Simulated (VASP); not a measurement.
**Al2O3 (Corundum): a set of VASP runs**

Aim: see what Al2O3 (Corundum) gives as the level of theory, the job and the settings change. The steps: reference run, a single point (PBE, through ASE), bands along the symmetry lines (optB88-vdW, cell compressed), changed input, relaxing cell and atoms (PBE + D3, atoms displaced), total and projected DOS (revPBE + TS), changed input and self-consistent run (PBE, through ASE). The start is a cell from a database of measured crystal structures.

Main program and level: VASP 6.6.1; PBE; plane waves and PAW (Al, O), in the first sound run; inputs show where later runs differ.

**Measured values to reproduce.**

For Al2O3, alpha (corundum) (high-purity reference sample), “Multi-petahertz electron interference in Cr:Al2O3 solid-state material” (2018, pmc:5906618) quotes earlier work: band gap (optical band gap of host from absorption) 8.7 eV [literature value quoted for a high-purity sample; optical absorption edge, temperature …].

**1. Starting point**

It takes space group R-3c (No. 167, trigonal). The conventional cell has a = 4.760 Å, b = 4.760 Å, c = 12.996 Å, α = 90.00°, β = 90.00°, γ = 120.00°. Nearest to Al lie 6 O at 1.85 to 1.97 Å. O has 4 Al at 1.85 to 1.97 Å nearest. Farther neighbours and most contacts between anions are not listed.

As a file:

```cif
data_structure
_symmetry_space_group_name_H-M 'P 1'
_symmetry_Int_Tables_number 1
_cell_length_a 5.1302
_cell_length_b 5.1302
_cell_length_c 5.1302
_cell_angle_alpha 55.287
_cell_angle_beta 55.287
_cell_angle_gamma 55.287
_cell_volume 85.02
loop_
_atom_site_label
_atom_site_type_symbol
_atom_site_fract_x
_atom_site_fract_y
_atom_site_fract_z
_atom_site_occupancy
Al1 Al 0.85216 0.85216 0.85216 1
Al2 Al 0.64784 0.64784 0.64784 1
Al3 Al 0.14784 0.14784 0.14784 1
Al4 Al 0.35216 0.35216 0.35216 1
O5 O 0.05668 0.75000 0.44332 1
O6 O 0.75000 0.44332 0.05668 1
O7 O 0.44332 0.05668 0.75000 1
O8 O 0.94332 0.25000 0.55668 1
O9 O 0.25000 0.55668 0.94332 1
O10 O 0.55668 0.94332 0.25000 1
```

**2. Reference run**

A single point gives energy, forces and stress at these settings. PBE, the usual starting point, adds the gradient of the density.

Contents of INCAR:

```
SYSTEM = Al2O3
PREC = Accurate
ENCUT = 520
EDIFF = 1E-06
NELM = 100
ISMEAR = -1
SIGMA = 0.05
LREAL = .FALSE.
ALGO = Normal
GGA = PE
NBANDS = 34
LORBIT = 11
LWAVE = .FALSE.
LCHARG = .FALSE.
KPAR = 4
ISIF = 2
```

Contents of POSCAR:

```
Al2O3
1.0
    2.3802500000      1.3742379782      4.3318666667
   -2.3802500000      1.3742379782      4.3318666667
    0.0000000000     -2.7484759565      4.3318666667
Al O
4 6
Direct
    0.8521600000      0.8521600000      0.8521600000
    0.6478400000      0.6478400000      0.6478400000
    0.1478400000      0.1478400000      0.1478400000
    0.3521600000      0.3521600000      0.3521600000
    0.0566800000      0.7500000000      0.4433200000
    0.7500000000      0.4433200000      0.0566800000
    0.4433200000      0.0566800000      0.7500000000
    0.9433200000      0.2500000000      0.5566800000
    0.2500000000      0.5566800000      0.9433200000
    0.5566800000      0.9433200000      0.2500000000
```

Contents of KPOINTS:

```
Automatic mesh
0
Gamma
7 7 7
0 0 0
```

The projector-augmented-wave data sets are Al and O (PBE family, release 64).

Launch:

```console
$ mpirun -np 4 vasp_std
```

What it wrote:

```text
[banner, memory and clock lines left out]
running    4 mpi-ranks, on    1 nodes
 distrk:  each k-point on    1 cores,    4 groups
 distr:  one band on    1 cores,    1 groups

 POSCAR found type information on POSCAR AlO
 POSCAR found :  2 types and      10 ions
 LDA part: xc-table for (Slater+PW92), standard interpolation
 POSCAR, INCAR and KPOINTS ok, starting setup
 FFT: planning ... GRIDC
 FFT: planning ... GRID_SOFT
 FFT: planning ... GRID
 WAVECAR not read
 entering main loop
       N       E                     dE             d eps       ncg     rms          rms(c)
DAV:   1     0.226573410618E+03    0.22657E+03   -0.25667E+04  3000   0.135E+03
DAV:   2    -0.702866853099E+02   -0.29686E+03   -0.28863E+03  3838   0.290E+02
DAV:   3    -0.827172696364E+02   -0.12431E+02   -0.12389E+02  3840   0.611E+01
DAV:   4    -0.828135596602E+02   -0.96290E-01   -0.96240E-01  3696   0.621E+00
DAV:   5    -0.828147339109E+02   -0.11743E-02   -0.11741E-02  3762   0.686E-01    0.176E+01
DAV:   6    -0.746854902566E+02    0.81292E+01   -0.29659E+01  3604   0.293E+01    0.599E+00
DAV:   7    -0.747277602077E+02   -0.42270E-01   -0.87855E-01  3640   0.469E+00    0.328E+00
DAV:   8    -0.747469522787E+02   -0.19192E-01   -0.85306E-02  3604   0.227E+00    0.693E-01
DAV:   9    -0.747508745784E+02   -0.39223E-02   -0.22251E-02  3814   0.822E-01    0.315E-01
DAV:  10    -0.747514946328E+02   -0.62005E-03   -0.75334E-04  3406   0.168E-01    0.696E-02
DAV:  11    -0.747514584707E+02    0.36162E-04   -0.35599E-04  3758   0.107E-01    0.220E-02
DAV:  12    -0.747514608754E+02   -0.24047E-05   -0.20484E-05  3580   0.274E-02    0.542E-03
DAV:  13    -0.747514604258E+02    0.44964E-06   -0.30915E-06  3594   0.980E-03
   1 F= -.74751460E+02 E0= -.74751460E+02  d E =-.189036E-10
```

Elapsed: 85 s, on 4 MPI ranks of AMD EPYC 7R43, shared host; peak memory 1 GiB; 5.6 min of CPU time.

The logs omit lines about the potential files and the build; timing stands in the text.

From OUTCAR (step 2):

```text
ion  position               nearest neighbor table
   1  0.852  0.852  0.852-   8 1.85   9 1.85  10 1.85   6 1.97   7 1.97   5 1.97   2 2.66   3 2.79
                             3 2.79   3 2.79   2 3.22   2 3.22   2 3.22
   2  0.648  0.648  0.648-   9 1.85   8 1.85  10 1.85   5 1.97   7 1.97   6 1.97   1 2.66   4 2.79
                             4 2.79   4 2.79   1 3.22   1 3.22   1 3.22
   3  0.148  0.148  0.148-   5 1.85   6 1.85   7 1.85   9 1.97  10 1.97   8 1.97   4 2.66   1 2.79
                             1 2.79   1 2.79   4 3.22   4 3.22   4 3.22
   4  0.352  0.352  0.352-   6 1.85   5 1.85   7 1.85   8 1.97  10 1.97   9 1.97   3 2.66   2 2.79
                             2 2.79   2 2.79   3 3.22   3 3.22   3 3.22
   5  0.057  0.750  0.443-   3 1.85   4 1.85   2 1.97   1 1.97
   6  0.750  0.443  0.057-   4 1.85   3 1.85   1 1.97   2 1.97
   7  0.443  0.057  0.750-   3 1.85   4 1.85   1 1.97   2 1.97
   8  0.943  0.250  0.557-   1 1.85   2 1.85   4 1.97   3 1.97
   9  0.250  0.557  0.943-   2 1.85   1 1.85   3 1.97   4 1.97
  10  0.557  0.943  0.250-   1 1.85   2 1.85   3 1.97   4 1.97

  LATTYP: Found a trigonal (rhomboedric) cell.
 ALAT       =     5.1302230849
 COS(alpha) =     0.5694707703

 Subroutine GETGRP returns: Found 12 space group operations
 (whereof  6 operations were pure point group operations)

The static configuration has the point symmetry S_6 .
 The point group associated with its full space group is D_3d.

 Found     44 irreducible k-points:

   k-points           NKPTS =     44   k-points in BZ     NKDIM =     44   number of bands    NBANDS=     34

   dimension x,y,z NGX =    40 NGY =   40 NGZ =   40
   dimension x,y,z NGXF=    80 NGYF=   80 NGZF=   80

   ENCUT  =  520.0 eV  38.22 Ry    6.18 a.u.   9.54  9.54  9.54*2*pi/ulx,y,z

   NELECT =      48.0000    total number of electrons

 k-points in reciprocal lattice and weights: Automatic mesh
   0.00000000  0.00000000  0.00000000       0.003
   0.14285714  0.00000000 -0.00000000       0.017
   0.28571429  0.00000000 -0.00000000       0.017
   0.42857143 -0.00000000 -0.00000000       0.017
   0.14285714  0.14285714 -0.00000000       0.017
   0.28571429  0.14285714  0.00000000       0.035
   0.42857143  0.14285714  0.00000000       0.035
  -0.42857143  0.14285714  0.00000000       0.035
  -0.28571429  0.14285714  0.00000000       0.035
[...]
0.42857143  0.42857143  0.42857143       0.006
  -0.42857143  0.42857143  0.42857143       0.017

 average (electrostatic) potential at core
       1 -71.4553       2 -71.4553       3 -71.4553       4 -71.4553       5 -67.0389
       6 -67.0389       7 -67.0389       8 -67.0389       9 -67.0389      10 -67.0389

 E-fermi :   7.2807

 k-point     1 :       0.0000    0.0000    0.0000
  band No.  band energies     occupation
    ...
     20       5.6492      2.00000
     21       5.6492      2.00000
     22       6.0982      2.00000
     23       6.0982      2.00000
     24       6.1430      2.00000
     25      12.3577      0.00000
     26      15.2808      0.00000
     27      16.8769      0.00000
     28      17.6614      0.00000
     29      17.6614      0.00000
    ...

 k-point     2 :       0.1429    0.0000   -0.0000
  band No.  band energies     occupation
    ...
     20       5.3954      2.00000
     21       5.4924      2.00000
     22       5.8389      2.00000
     23       6.0728      2.00000
     24       6.1056      2.00000
     25      12.8351      0.00000
     26      15.6651      0.00000
     27      16.5186      0.00000
     28      17.4488      0.00000
     29      17.4772      0.00000
    ...

 k-point     3 :       0.2857    0.0000   -0.0000
  band No.  band energies     occupation
    ...
     20       4.7665      2.00000
     21       5.3508      2.00000
     22       5.6559      2.00000
     23       5.9550      2.00000
     24       6.0001      2.00000
     25      13.9050      0.00000
     26      16.0730      0.00000
     27      16.4185      0.00000
     28      16.8057      0.00000
     29      16.9623      0.00000
    ...

  Total        3.9301328      3.9301328      3.5950847      0.0000000     -0.0000000      0.0000000
  in kB       74.0639650     74.0639650     67.7499309      0.0000000     -0.0000000      0.0000000
  external PRESSURE =      71.9592869 kB  Pullay stress =       0.0000000 kB

  energy-cutoff  :      520.00
  volume of cell :       85.02
      direct lattice vectors                 reciprocal lattice vectors
     2.380250000  1.374237978  4.331866667     0.210061968  0.121279334  0.076949121
    -2.380250000  1.374237978  4.331866667    -0.210061968  0.121279334  0.076949121
     0.000000000 -2.748475957  4.331866667     0.000000000 -0.242558668  0.076949121

 POSITION                                       TOTAL-FORCE (eV/Angst)
 -----------------------------------------------------------------------------------
      0.00000     -0.00000     11.07433        -0.000000      0.000000     -0.024296
      0.00000     -0.00000      8.41907        -0.000000     -0.000000      0.024296
      0.00000     -0.00000      1.92127        -0.000000     -0.000000      0.024296
      0.00000     -0.00000      4.57653        -0.000000      0.000000     -0.024296
     -1.65027     -0.10988      5.41483        -0.013074     -0.022645     -0.000000
      0.72998      1.48412      5.41483        -0.013074      0.022645     -0.000000
      0.92030     -1.37424      5.41483         0.026148      0.000000      0.000000
      1.65027      0.10988      7.58077         0.013074      0.022645     -0.000000
     -0.72998     -1.48412      7.58077         0.013074     -0.022645     -0.000000
     -0.92030      1.37424      7.58077        -0.026148      0.000000     -0.000000
 -----------------------------------------------------------------------------------
    total drift:                               -0.000000      0.000000     -0.000000

  FREE ENERGIE OF THE ION-ELECTRON SYSTEM (eV)
  ---------------------------------------------------
  free  energy   TOTEN  =       -74.7514604258 eV

  energy  without entropy=      -74.7514604258  energy(sigma->0) =      -74.75146043

 total charge
# of ion       s       p       d       tot
------------------------------------------
    1        0.312   0.402   0.000   0.714
    2        0.312   0.402   0.000   0.714
    3        0.312   0.402   0.000   0.714
    4        0.312   0.402   0.000   0.714
    5        1.548   3.646   0.000   5.194
    6        1.548   3.646   0.000   5.194
    7        1.548   3.646   0.000   5.194
    8        1.548   3.646   0.000   5.194
    9        1.548   3.646   0.000   5.194
   10        1.548   3.646   0.000   5.194
--------------------------------------------------
tot         10.533  23.486   0.000  34.019

[... 3 further parts left out ...]
```

The gap is read on the k-mesh alone, so it is an upper bound where the band edges lie off the mesh. At this level the cell is under a pressure of 7.2 GPa, so at these settings it is away from equilibrium.

This step gave:

```
SCF cycles                     : 13
electrons                      : 48
bands                          : 34
irreducible k-points           : 44
symmetry operations            : 12
free energy (TOTEN)            : -74.7515 eV
Fermi energy                   : 7.281 eV
pressure                       : 7.196 GPa
metallic                       : no
valence top at k               : 0, 0, 0
conduction bottom at k         : 0, 0, 0
least direct gap at k          : 0, 0, 0
gap on the k-mesh              : 6.215 eV
least direct gap on the k-mesh : 6.215 eV
```

The pressure is 7.20 GPa and the largest force 0.026 eV/Å, so the cell is not at a minimum at these settings.

**3. A single point (PBE, through ASE)**

This step: PBE; plane waves and PAW (Al_GW, O_GW) (VASP 6.6.1).

A single point gives energy, forces and stress at these settings.

Contents of run.py:

```python
import numpy as np
from ase.calculators.vasp import Vasp
from ase import Atoms
from ase.dft.bandgap import bandgap

atoms = Atoms(['Al', 'Al', 'Al', 'Al', 'O', 'O', 'O', 'O', 'O', 'O'],
              cell=[[2.38025, 1.37423798, 4.33186667], [-2.38025, 1.37423798, 4.33186667], [0.0, -2.74847596, 4.33186667]],
              scaled_positions=[[0.85216, 0.85216, 0.85216], [0.64784, 0.64784, 0.64784], [0.14784, 0.14784, 0.14784], [0.35216, 0.35216, 0.35216], [0.05668, 0.75, 0.44332], [0.75, 0.44332, 0.05668], [0.44332, 0.05668, 0.75], [0.94332, 0.25, 0.55668], [0.25, 0.55668, 0.94332], [0.55668, 0.94332, 0.25]],
              pbc=True)

calc = Vasp(
    xc='pbe',
    pp='PBE',
    prec='Accurate',
    encut=540,
    ediff=1e-06,
    nelm=100,
    ismear=0,
    sigma=0.05,
    lreal=False,
    algo='Normal',
    nbands=34,
    lorbit=11,
    lwave=False,
    lcharg=False,
    kpar=4,
    isif=2,
    pp_version='64',
    setups={'Al': '_GW', 'O': '_GW'},
    kpts=(5, 5, 5),
    gamma=True,
    txt='vasp.out',
)
atoms.calc = calc

print("energy (eV):", round(atoms.get_potential_energy(), 6))
print("Fermi level (eV):", round(calc.get_fermi_level(), 4))
print("forces (eV/A):")
print(np.round(atoms.get_forces(), 4))
print("stress (GPa, Voigt, tension positive):", np.round(atoms.get_stress() * 160.21766, 3))
gap, p1, p2 = bandgap(calc, direct=False)
print("gap on the mesh (eV):", round(gap, 4))
```

PAW data sets: Al_GW and O_GW (PBE family, release 64).

Launch:

```console
$ export ASE_VASP_COMMAND="mpirun -np 4 vasp_std"
$ python run.py
```

What it wrote:

```text
energy (eV): -75.027828
Fermi level (eV): 5.3624
forces (eV/A):
[[ 0.     -0.     -0.0239]
 [ 0.     -0.      0.0239]
 [ 0.     -0.      0.0239]
 [ 0.     -0.     -0.0239]
 [-0.0128 -0.0222 -0.    ]
 [-0.0128  0.0222 -0.    ]
 [ 0.0257 -0.     -0.    ]
 [ 0.0128  0.0222 -0.    ]
 [ 0.0128 -0.0222 -0.    ]
 [-0.0257 -0.      0.    ]]
stress (GPa, Voigt, tension positive): [-6.563 -6.563 -6.051 -0.    -0.    -0.   ]
gap on the mesh (eV): 6.2199
```

It took 52 s on 4 MPI ranks; peak memory 0.91 GiB; 3.2 min of CPU time.

The INCAR that ASE wrote:

```
ENCUT = 540.000000
SIGMA = 0.050000
EDIFF = 1.00e-06
ALGO = Normal
GGA = PE
PREC = Accurate
ISIF = 2
ISMEAR = 0
KPAR = 4
LORBIT = 11
NBANDS = 34
NELM = 100
LCHARG = .FALSE.
LWAVE = .FALSE.
LREAL = .FALSE.
```

The KPOINTS that ASE wrote:

```
KPOINTS created by Atomic Simulation Environment
0
Gamma
5 5 5
0 0 0
```

VASP's own log, vasp.out:

```text
[... set-up lines as in an earlier step ...]
 entering main loop
       N       E                     dE             d eps       ncg     rms          rms(c)
DAV:   1     0.463823270667E+03    0.46382E+03   -0.24847E+04  1292   0.144E+03
DAV:   2    -0.447109683686E+02   -0.50853E+03   -0.45881E+03  1664   0.626E+02
DAV:   3    -0.818332853772E+02   -0.37122E+02   -0.36667E+02  1752   0.144E+02
DAV:   4    -0.830103732689E+02   -0.11771E+01   -0.11703E+01  1752   0.258E+01
DAV:   5    -0.830618087265E+02   -0.51435E-01   -0.51404E-01  1792   0.523E+00    0.169E+01
DAV:   6    -0.750179019185E+02    0.80439E+01   -0.29230E+01  2128   0.510E+01    0.482E+00
DAV:   7    -0.750167190868E+02    0.11828E-02   -0.70448E-01  1720   0.518E+00    0.319E+00
DAV:   8    -0.750304719024E+02   -0.13753E-01   -0.12836E-01  1712   0.524E+00    0.482E-01
DAV:   9    -0.750285054422E+02    0.19665E-02   -0.38733E-02  2128   0.203E+00    0.234E-01
DAV:  10    -0.750279161584E+02    0.58928E-03   -0.24967E-03  2112   0.499E-01    0.854E-02
DAV:  11    -0.750278255810E+02    0.90577E-04   -0.52929E-04  2128   0.220E-01    0.569E-03
DAV:  12    -0.750278293603E+02   -0.37793E-05   -0.99653E-06  1776   0.316E-02    0.103E-02
DAV:  13    -0.750278276454E+02    0.17150E-05   -0.82229E-06  2056   0.298E-02    0.606E-04
DAV:  14    -0.750278276906E+02   -0.45291E-07   -0.14549E-07  1184   0.345E-03
   1 F= -.75027828E+02 E0= -.75027828E+02  d E =-.233818E-11
```

Parts of OUTCAR (step 3):

```text
  LATTYP: Found a trigonal (rhomboedric) cell.
 ALAT       =     5.1302230882
 COS(alpha) =     0.5694707701

 Found     19 irreducible k-points:

   k-points           NKPTS =     19   k-points in BZ     NKDIM =     19   number of bands    NBANDS=     34

   ENCUT  =  540.0 eV  39.69 Ry    6.30 a.u.   9.72  9.72  9.72*2*pi/ulx,y,z

   NELECT =      48.0000    total number of electrons

 E-fermi :   5.3624

 k-point     1 :       0.0000    0.0000    0.0000
  band No.  band energies     occupation
    ...
     20       4.6562      2.00000
     21       4.6562      2.00000
     22       5.1026      2.00000
     23       5.1026      2.00000
     24       5.1480      2.00000
     25      11.3679      0.00000
     26      14.2942      0.00000
     27      15.8937      0.00000
     28      16.6747      0.00000
     29      16.6747      0.00000
    ...

 k-point     2 :       0.2000    0.0000   -0.0000
  band No.  band energies     occupation
    ...
     20       4.0647      2.00000
     21       4.4301      2.00000
     22       4.7589      2.00000
     23       5.0397      2.00000
     24       5.0764      2.00000
     25      12.2345      0.00000
     26      14.9970      0.00000
     27      15.3549      0.00000
     28      16.2071      0.00000
     29      16.2850      0.00000
    ...

  Total        3.4823420      3.4823420      3.2111616      0.0000000     -0.0000000      0.0000000
  in kB       65.6252771     65.6252773     60.5148402      0.0000000     -0.0000000      0.0000000
  external PRESSURE =      63.9217982 kB  Pullay stress =       0.0000000 kB

  energy-cutoff  :      540.00
  volume of cell :       85.02
      direct lattice vectors                 reciprocal lattice vectors
     2.380250000  1.374237980  4.331866670     0.210061968  0.121279334  0.076949121
    -2.380250000  1.374237980  4.331866670    -0.210061968  0.121279334  0.076949121
     0.000000000 -2.748475960  4.331866670     0.000000000 -0.242558668  0.076949121

 POSITION                                       TOTAL-FORCE (eV/Angst)
 -----------------------------------------------------------------------------------
      0.00000      0.00000     11.07433         0.000000     -0.000000     -0.023887
      0.00000      0.00000      8.41907         0.000000     -0.000000      0.023887
      0.00000      0.00000      1.92127         0.000000     -0.000000      0.023887
      0.00000      0.00000      4.57653         0.000000     -0.000000     -0.023887
     -1.65027     -0.10988      5.41483        -0.012838     -0.022236     -0.000000
      0.72998      1.48412      5.41483        -0.012838      0.022236     -0.000000
      0.92030     -1.37424      5.41483         0.025675     -0.000000     -0.000000
      1.65027      0.10988      7.58077         0.012838      0.022236     -0.000000
     -0.72998     -1.48412      7.58077         0.012838     -0.022236     -0.000000
     -0.92030      1.37424      7.58077        -0.025675     -0.000000      0.000000
 -----------------------------------------------------------------------------------
    total drift:                               -0.000000      0.000000     -0.000000

  FREE ENERGIE OF THE ION-ELECTRON SYSTEM (eV)
  ---------------------------------------------------
  free  energy   TOTEN  =       -75.0278276906 eV

  energy  without entropy=      -75.0278276906  energy(sigma->0) =      -75.02782769

 total charge
# of ion       s       p       d       tot
------------------------------------------
    1        0.367   0.504   0.271   1.141
    2        0.367   0.504   0.271   1.141
    3        0.367   0.504   0.271   1.141
    4        0.367   0.504   0.271   1.141
    5        1.513   3.589   0.000   5.102
    6        1.513   3.589   0.000   5.102
    7        1.513   3.589   0.000   5.102
    8        1.513   3.589   0.000   5.102
    9        1.513   3.589   0.000   5.102
   10        1.513   3.589   0.000   5.102
--------------------------------------------------
tot         10.548  23.546   1.083  35.178

[... 3 parts as in an earlier step ...]

[... 7 further parts left out ...]
```

At this level the cell is under a pressure of 6.4 GPa, so at these settings it is away from equilibrium.

This step gave:

- SCF cycles: 14
- irreducible k-points: 19
- free energy (TOTEN): -75.0278 eV
- Fermi energy: 5.362 eV
- pressure: 6.392 GPa
- gap on the k-mesh: 6.220 eV
- least direct gap on the k-mesh: 6.220 eV

The pressure is 6.39 GPa and the largest force 0.026 eV/Å, so the cell is not at a minimum at these settings.

[end of part 1 of 4]

[Lines on the potential files, build, host, timing and source positions are cut from VASP's logs without a mark.]

[Logs are printed without paths, hosts, clocks, repeated set-up lines and the standing remarks that a program may print on its own settings, such as how far it seeks lower states.]

[Hosts, paths, dates, database ids (printed as entryN), source tags and the programs' standing remarks are cut or masked in the printed files.]

[A measured line is paired with the nearest computed mode of its activity, which favours agreement.]

[In band tables of VASP the shares of atoms and orbitals are scaled to a sum of 1 inside the atoms' spheres.]
